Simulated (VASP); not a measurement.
# KNbF6 (P4_2/mcm) in VASP: electric field gradients with r2SCAN

Aim: the electric field gradients of KNbF6 with r2SCAN.

Everything below comes from runs of VASP 6.6.1. Logs are shortened: lines on timing, memory, paths and dates and some standing lists are left out, and cuts for length are marked.

## (1) The cell of the first run

The structure is tetragonal, space group P4_2/mcm (No. 132). Conventional cell: a = 5.265 Å, b = 5.265 Å, c = 9.620 Å, α = 90.00°, β = 90.00°, γ = 90.00°. K (site symmetry -42m) has 8 F at 2.58 to 2.99 Å within 3.4 Å. Nb (site symmetry mmm) has 6 F at 1.93 to 1.94 Å within 2.6 Å. F (site symmetry m) has 1 Nb at 1.93 Å and 1 K at 2.58 Å within 2.6 Å. Within 2.6 Å of F (site symmetry m2m) lie 1 Nb at 1.94 Å.

## (2) Electric field gradients, r2SCAN

Contents of POSCAR:

```
KNbF6
1.0
    5.2651020100      0.0000000000      0.0000000000
    0.0000000000      5.2651020100      0.0000000000
    0.0000000000      0.0000000000      9.6203493600
K Nb F
2 2 12
Direct
    0.5000000000      0.5000000000      0.2500000000
    0.5000000000      0.5000000000      0.7500000000
    0.0000000000      0.0000000000      0.5000000000
    0.0000000000      0.0000000000      0.0000000000
    0.1839699800      0.8160300200      0.3592900400
    0.8160300200      0.1839699800      0.3592900400
    0.8160300200      0.8160300200      0.1407099600
    0.1839699800      0.1839699800      0.1407099600
    0.2605223500      0.7394776500      0.0000000000
    0.7394776500      0.7394776500      0.5000000000
    0.2605223500      0.2605223500      0.5000000000
    0.7394776500      0.2605223500      0.0000000000
    0.1839699800      0.1839699800      0.8592900400
    0.1839699800      0.8160300200      0.6407099600
    0.8160300200      0.1839699800      0.6407099600
    0.8160300200      0.8160300200      0.8592900400
```

Contents of INCAR.step1:

```
SYSTEM = KNbF6
PREC     = Accurate       ! precision mode
ENCUT    = 520            ! plane-wave cutoff, eV
ISMEAR   = -1             ! smearing method
SIGMA    = 0.02           ! smearing width, eV
LREAL    = Auto         
LASPH    = .TRUE.         ! aspherical terms in the spheres
NELM     = 100            ! most SCF steps
NBANDS   = 78             ! bands
GGA      = PE             ! functional
ALGO     = Normal         ! electronic algorithm
EDIFF    = 1E-4           ! SCF threshold, eV
LWAVE    = .TRUE.         ! write WAVECAR
LCHARG   = .FALSE.        ! write CHGCAR
```

Contents of INCAR.step2:

```
SYSTEM = KNbF6
PREC     = Accurate       ! precision mode
ENCUT    = 520            ! plane-wave cutoff, eV
EDIFF    = 1E-8           ! SCF threshold, eV
ISMEAR   = -1             ! smearing method
SIGMA    = 0.02           ! smearing width, eV
LREAL    = Auto         
LASPH    = .TRUE.         ! aspherical terms in the spheres
NELM     = 100            ! most SCF steps
ALGO     = Normal         ! electronic algorithm
ISIF     = 2              ! what is computed and relaxed
LWAVE    = .FALSE.        ! write WAVECAR
LCHARG   = .FALSE.        ! write CHGCAR
METAGGA  = R2SCAN         ! meta-GGA
LMIXTAU  = .TRUE.       
LEFG     = .TRUE.       
NBANDS   = 78             ! bands
ISTART   = 1
```

Contents of KPOINTS:

```
Automatic mesh
0
G
  4 4 2
  0 0 0
```

Potentials or basis: VASP PAW PBE potentials, release 64 (K_sv, Nb_sv, F).

On the command line:

```
$ cat potpaw_PBE.64/K_sv/POTCAR potpaw_PBE.64/Nb_sv/POTCAR potpaw_PBE.64/F/POTCAR > POTCAR
$ cp INCAR.step1 INCAR
$ mpirun -np 1 vasp_std > vasp.out
$ cp INCAR.step2 INCAR
$ mpirun -np 1 vasp_std > vasp.out
```

OUTCAR:

```text
SYSTEM = KNbF6
   PREC = Accurate
   ENCUT = 520
   EDIFF = 1E-8
   ISMEAR = -1
   LREAL = Auto
   LASPH = .TRUE.
   NELM = 100
   ISIF = 2
   METAGGA = R2SCAN
   ISTART = 1

 ion  position               nearest neighbor table
   1  0.500  0.500  0.250-   5 2.58   6 2.58   7 2.58   8 2.58
   2  0.500  0.500  0.750-  13 2.58  14 2.58  15 2.58  16 2.58
   3  0.000  0.000  0.500-   5 1.93   6 1.93  14 1.93  15 1.93  10 1.94  11 1.94
   4  0.000  0.000  0.000-   7 1.93   8 1.93  13 1.93  16 1.93   9 1.94  12 1.94
   5  0.184  0.816  0.359-   3 1.93   1 2.58
   6  0.816  0.184  0.359-   3 1.93   1 2.58
   7  0.816  0.816  0.141-   4 1.93   1 2.58
   8  0.184  0.184  0.141-   4 1.93   1 2.58
   9  0.261  0.739  0.000-   4 1.94
  10  0.739  0.739  0.500-   3 1.94
  11  0.261  0.261  0.500-   3 1.94
  12  0.739  0.261  0.000-   4 1.94
  13  0.184  0.184  0.859-   4 1.93   2 2.58
  14  0.184  0.816  0.641-   3 1.93   2 2.58
  15  0.816  0.184  0.641-   3 1.93   2 2.58
  16  0.816  0.816  0.859-   4 1.93   2 2.58

  LATTYP: Found a simple tetragonal cell.
 ALAT       =     5.2651020100
 C/A-ratio  =     1.8271914470

  Lattice vectors:

 A1 = (   5.2651020100,   0.0000000000,   0.0000000000)
 A2 = (   0.0000000000,   5.2651020100,   0.0000000000)
 A3 = (   0.0000000000,   0.0000000000,   9.6203493600)

Analysis of symmetry for initial positions (statically):
=====================================================================
 Subroutine PRICEL returns:
 Original cell was already a primitive cell.

 Routine SETGRP: Setting up the symmetry group for a
 simple tetragonal supercell.

 Subroutine GETGRP returns: Found 16 space group operations
 (whereof  8 operations were pure point group operations)
 out of a pool of 16 trial point group operations.

The static configuration has the point symmetry D_2h.
 The point group associated with its full space group is D_4h.

Analysis of symmetry for dynamics (positions and initial velocities):
=====================================================================
 Subroutine PRICEL returns:
 Original cell was already a primitive cell.

 Routine SETGRP: Setting up the symmetry group for a
 simple tetragonal supercell.

 Subroutine GETGRP returns: Found 16 space group operations
 (whereof  8 operations were pure point group operations)
 out of a pool of 16 trial point group operations.

The dynamic configuration has the point symmetry D_2h.
 The point group associated with its full space group is D_4h.

 Subroutine INISYM returns: Found 16 space group operations
 (whereof  8 operations are pure point group operations),
 and found     1 'primitive' translations

----------------------------------------------------------------------------------------

                                     Primitive cell

  volume of cell :     266.6886

  direct lattice vectors                    reciprocal lattice vectors
     5.265102010  0.000000000  0.000000000     0.189929843  0.000000000  0.000000000
     0.000000000  5.265102010  0.000000000     0.000000000  0.189929843  0.000000000
     0.000000000  0.000000000  9.620349360     0.000000000  0.000000000  0.103946329

  length of vectors
     5.265102010  5.265102010  9.620349360     0.189929843  0.189929843  0.103946329

  position of ions in fractional coordinates (direct lattice)
     0.500000000  0.500000000  0.250000000
     0.500000000  0.500000000  0.750000000
     0.000000000  0.000000000  0.500000000
     0.000000000  0.000000000  0.000000000
     0.183969980  0.816030020  0.359290040
     0.816030020  0.183969980  0.359290040
[... 8 lines left out ...]
     0.816030020  0.183969980  0.640709960
     0.816030020  0.816030020  0.859290040

  ion indices of the primitive-cell ions
   primitive index   ion index
                 1           1
                 2           2
                 3           3
[... 74 lines left out ...]
   EDIFFG = 0.1E-06   stopping-criterion for IOM
   NSW    =      0    number of steps for IOM
   IBRION =     -1    ionic relax: 0-MD 1-quasi-New 2-CG
   NFREE  =      0    steps in history (QN), initial steepest desc. (CG)
   ISIF   =      2    stress and relaxation
   ISYM   =      2    0-nonsym 1-usesym 2-fastsym
   POTIM  = 0.5000    time-step for ionic-motion
   TEBEG  =    0.0;   TEEND  =   0.0 temperature during run
   PSTRESS=    0.0 pullay stress
   NELECT =     128.0000    total number of electrons
   NUPDOWN=      -1.0000    fix difference up-down
   EMIN   =  10.00;   EMAX   =-10.00  energy-range for DOS
   EFERMI =   0.00;   METHOD = LEGACY
   ISMEAR =    -1;   SIGMA  =   0.02  broadening in eV -4-tet -1-fermi 0-gaus
   EFERMI_NEDOS =   21; number of points for ismear=-14 and -15
   IALGO  =     38    algorithm
   IMIX   =      4    mixing-type and parameters
     AMIX     =   0.40;   BMIX     =  1.00
     AMIX_MAG =   1.60;   BMIX_MAG =  1.00
  volume/ion in A,a.u.               =      16.67       112.48
  Fermi-wavevector in a.u.,A,eV,Ry     =   1.281770  2.422194 22.353469  1.642934
  Thomas-Fermi vector in A             =   2.414120
   LORBIT       =      0    0 simple, 1 ext, 2 COOP (PROOUT), +10 PAW based schemes
   METAGGA = R2SCAN    functional components
   LHFCALC =     F    Hartree Fock is set to
   AEXX    =    0.0000 exact exchange contribution
   IVDW    =     0    specifies the selected vdW correction
   LEPSILON=     F    determine dielectric tensor
   LRPA    =     F    only Hartree local field effects (RPA)
 non-spin polarized calculation
  energy-cutoff  :      520.00
  volume of cell :      266.69
 maximum number of plane-waves:      7212
 NGX is ok and might be reduce to    40
   NGX = 19   NGY = 19   NGZ = 35

 number of electron     127.9999980 magnetization

 Free energy of the ion-electron system (eV)
  ---------------------------------------------------
  ext. energy  EPLUGINS =         0.00000000
  ---------------------------------------------------
  free energy    TOTEN  =      -153.06147953 eV

  energy without entropy =     -153.06147953  energy(sigma->0) =     -153.06147953

 E-fermi :  -3.2983     XC(G=0):  -8.8445

 val. band max:       -3.7691760959   @ k =   0.0000   0.0000   0.0000
 cond. band min:       2.0006790745   @ k =   0.5000   0.5000   0.0000
 fundamental gap:      5.7698551704
 Fermi energy:        -3.2983024305

 k-point     1 :       0.0000    0.0000    0.0000
  band No.  band energies     occupation
      1     -59.2417      2.00000
      2     -59.2417      2.00000
      3     -34.7632      2.00000
      4     -34.7593      2.00000
      5     -34.7593      2.00000
      6     -34.7564      2.00000
[... 937 lines left out ...]
     75       8.4562      0.00000
     76       8.4562      0.00000
 [bands above 76 left out]

------------------------ aborting loop because EDIFF is reached ----------------------------------------

  FORCE on cell =-STRESS in cart. coord.  units (eV):
  Direction    XX          YY          ZZ          XY          YZ          ZX
  --------------------------------------------------------------------------------------
  -------------------------------------------------------------------------------------
  Total       -4.9543251     -4.9543251     -5.2263089      0.0000000      0.0000000      0.0000000
  in kB      -29.7639562    -29.7639562    -31.3979459      0.0000000      0.0000000      0.0000000
  external PRESSURE =     -30.3086194 kB  Pullay stress =       0.0000000 kB

 VOLUME and BASIS-vectors are now :
 -----------------------------------------------------------------------------
  energy-cutoff  :      520.00
  volume of cell :      266.69
      direct lattice vectors                 reciprocal lattice vectors
     5.265102010  0.000000000  0.000000000     0.189929843  0.000000000  0.000000000
     0.000000000  5.265102010  0.000000000     0.000000000  0.189929843  0.000000000
     0.000000000  0.000000000  9.620349360     0.000000000  0.000000000  0.103946329

 POSITION                                       TOTAL-FORCE (eV/Angst)
 -----------------------------------------------------------------------------------
      2.63255      2.63255      2.40509        -0.000000     -0.000000     -0.000000
      2.63255      2.63255      7.21526        -0.000000      0.000000     -0.000000
      0.00000      0.00000      4.81017        -0.000000      0.000000     -0.000000
      0.00000      0.00000      0.00000        -0.000000      0.000000     -0.000000
      0.96862      4.29648      3.45650        -0.338663      0.338663      0.489542
      4.29648      0.96862      3.45650         0.338663     -0.338663      0.489542
[... 8 lines left out ...]
      4.29648      0.96862      6.16385         0.338663     -0.338663     -0.489542
      4.29648      4.29648      8.26667         0.338663      0.338663      0.489542
 -----------------------------------------------------------------------------------
    total drift:                               -0.000000      0.000000      0.000000

  FREE ENERGIE OF THE ION-ELECTRON SYSTEM (eV)
  ---------------------------------------------------
  free  energy   TOTEN  =      -153.0614795335 eV

  energy  without entropy=     -153.0614795335  energy(sigma->0) =     -153.06147953

 Electric field gradients (V/A^2)
---------------------------------------------------------------------
 ion       V_xx      V_yy      V_zz      V_xy      V_xz      V_yz
---------------------------------------------------------------------
   1      -3.620    -3.620     7.241    -0.000    -0.000     0.000
   2      -3.620    -3.620     7.241     0.000    -0.000    -0.000
   3       0.038     0.038    -0.076    15.343    -0.000    -0.000
   4       0.038     0.038    -0.076   -15.343     0.000    -0.000
   5      -3.214    -3.214     6.428   -14.750   -23.233    23.233
   6      -3.214    -3.214     6.428   -14.750    23.233   -23.233
[... 8 lines left out ...]
  15      -3.214    -3.214     6.428   -14.750   -23.233    23.233
  16      -3.214    -3.214     6.428    14.750    23.233    23.233
---------------------------------------------------------------------

 Electric field gradients after diagonalization (V/A^2)
 (convention: |V_zz| > |V_xx| > |V_yy|)
----------------------------------------------------------------------
 ion       V_xx      V_yy      V_zz     asymmetry (V_yy - V_xx)/ V_zz
----------------------------------------------------------------------
   1      -3.620    -3.620     7.241       0.000
   2      -3.620    -3.620     7.241       0.000
   3     -15.305    -0.076    15.381       0.990
   4     -15.305    -0.076    15.381       0.990
   5     -23.973   -17.964    41.938       0.143
   6     -23.973   -17.964    41.938       0.143
[... 8 lines left out ...]
  15     -23.973   -17.964    41.938       0.143
  16     -23.973   -17.964    41.938       0.143
----------------------------------------------------------------------

           NMR quadrupolar parameters

 Cq : quadrupolar parameter    Cq=e*Q*V_zz/h
 eta: asymmetry parameters     (V_yy - V_xx)/ V_zz
 Q  : nuclear electric quadrupole moment in mb (millibarn)
----------------------------------------------------------------------
 ion       Cq(MHz)       eta       Q (mb)
----------------------------------------------------------------------
   1       0.018       0.000       1.000
   2       0.018       0.000       1.000
   3       0.037       0.990       1.000
   4       0.037       0.990       1.000
   5       0.101       0.143       1.000
   6       0.101       0.143       1.000
[... 8 lines left out ...]
  15       0.101       0.143       1.000
  16       0.101       0.143       1.000
----------------------------------------------------------------------
```

It took 14 min on 1 thread of Intel Xeon Platinum 8488C (Sapphire Rapids), shared host; peak memory 0.44 GiB.

Results:

| Quantity | Value |
| --- | --- |
| Free energy | -153.0615 eV |
| Pressure | -3.0 GPa |
| Largest force | 0.685 eV/Å |
| Band gap on the k mesh | 5.77 eV (least direct gap 5.78 eV) |
| Largest electric field gradient by atom | K +7.2; Nb +15.4; F +41.9, +41.2 (each value once) V/Å² |

Forces on the atoms (eV/Å):
```
K    0.000  0.000  0.000
K    0.000  0.000  0.000
Nb   0.000  0.000  0.000
Nb   0.000  0.000  0.000
F   -0.339  0.339  0.490
F    0.339 -0.339  0.490
F    0.339  0.339 -0.490
F   -0.339 -0.339 -0.490
F   -0.460  0.460  0.000
F    0.460  0.460  0.000
F   -0.460 -0.460  0.000
F    0.460 -0.460  0.000
F   -0.339 -0.339  0.490
F   -0.339  0.339 -0.490
F    0.339 -0.339 -0.490
F    0.339  0.339  0.490
```

Levels at points of the mesh, in eV from the valence-band top:
```tsv
k point	band 61	band 62	band 63	band 64	band 65	band 66	band 67	band 68
(0.00, 0.00, 0.00)	-0.17	-0.14	-0.14	0.00	5.78	5.86	5.87	5.87
(0.50, 0.00, 0.00)	-0.21	-0.13	-0.11	-0.05	5.78	5.81	5.82	5.83
(0.50, 0.50, 0.00)	-0.23	-0.20	-0.08	-0.08	5.77	5.77	5.86	5.87
(0.00, 0.00, 0.50)	-0.14	-0.14	-0.06	-0.06	5.84	5.84	5.87	5.87
(0.50, 0.00, 0.50)	-0.16	-0.16	-0.11	-0.11	5.81	5.81	5.83	5.83
(0.50, 0.50, 0.50)	-0.16	-0.16	-0.14	-0.14	5.77	5.77	5.88	5.88
```

Electric field gradients, principal values (V/Å²):
| atom | least | middle | greatest (by size) |
| --- | --- | --- | --- |
| 1 K | -3.620 | -3.620 | 7.241 |
| 2 K | -3.620 | -3.620 | 7.241 |
| 3 Nb | -0.076 | -15.305 | 15.381 |
| 4 Nb | -0.076 | -15.305 | 15.381 |
| 5 F | -17.964 | -23.973 | 41.938 |
| 6 F | -17.964 | -23.973 | 41.938 |
| 7 F | -17.964 | -23.973 | 41.938 |
| 8 F | -17.964 | -23.973 | 41.938 |
| 9 F | -15.389 | -25.783 | 41.172 |
| 10 F | -15.389 | -25.783 | 41.172 |
| 11 F | -15.389 | -25.783 | 41.172 |
| 12 F | -15.389 | -25.783 | 41.172 |
| 13 F | -17.964 | -23.973 | 41.938 |
| 14 F | -17.964 | -23.973 | 41.938 |
| 15 F | -17.964 | -23.973 | 41.938 |
| 16 F | -17.964 | -23.973 | 41.938 |

Caveat: the cell stands under tension; without QUAD_EFG the Cq values of the log hold for a quadrupole moment of 1 mb, not for the nuclei; the PAW data sets were made with another functional, which shifts forces and pressure a little. A k mesh can miss the band edges.
